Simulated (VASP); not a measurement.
Set up this calculation in VASP 6.6.1, as the native input.

```
Task                   : single point
Functional             : PBEsol
Potentials or basis    : VASP PAW PBE potentials, release 64 (Ca_sv, Zn)
Cutoff                 : 500 eV
k mesh                 : 3 × 3 × 3
Occupations            : fermi-dirac, width 0.3 eV
Spin                   : no spin polarisation
Dipole correction      : no
Further INCAR settings : ALGO = Normal; EDIFF = 1e-06; NBANDS = 56
```

The structure of CaZn3 lies in POSCAR:

```
CaZn3
1.0
    6.4880443048     -0.0238145765      0.0000000000
   -3.2646461857      5.7027716995      0.0000000000
    0.0000000000      0.0000000000      4.2145625378
Ca Zn
2 6
Direct
    0.3288194784      0.6619442758      0.7500000000
    0.6711805216      0.3380557242      0.2500000000
    0.2776272249      0.1375649977      0.7500000000
    0.8597738882      0.1353261583      0.7500000000
    0.8623194370      0.7270475115      0.7500000000
    0.1402261118      0.8646738417      0.2500000000
    0.1376805630      0.2729524885      0.2500000000
    0.7223727751      0.8624350023      0.2500000000
```

The input as run:

INCAR

```
PREC = Accurate
ENCUT = 500
EDIFF = 1E-6
ISMEAR = -1
SIGMA = 0.3
LREAL = F
LASPH = T
NELM = 120
ALGO = Normal
ISIF = 2
LWAVE = F
LCHARG = F
GGA = PS
NBANDS = 56
GGA_COMPAT = F
```

KPOINTS

```
Automatic mesh
0
Gamma
  3 3 3
```

Potentials or basis: VASP PAW PBE potentials, release 64 (Ca_sv, Zn).

Launch:

```bash
$ cat potpaw_PBE.64/Ca_sv/POTCAR potpaw_PBE.64/Zn/POTCAR > POTCAR
$ mpirun -np 1 vasp_std > vasp.out
```

It gave:

```json
{"Pressure": "0.1 GPa", "Largest force": "0.023 eV/Å", "Band gap on the k mesh": "zero (bands 46 and 47 overlap by 2.00 eV)"}
```

Caveat: the k points lie up to 0.50 Å⁻¹ apart, too coarse for converged energies and pressures of a metal; so wide a smearing shifts energies and pressures; the PAW data sets were made with another functional, which shifts forces and pressure a little.

It took 100 s on 1 thread of Intel Xeon 8481C (shared host), peak memory 0.28 GiB.
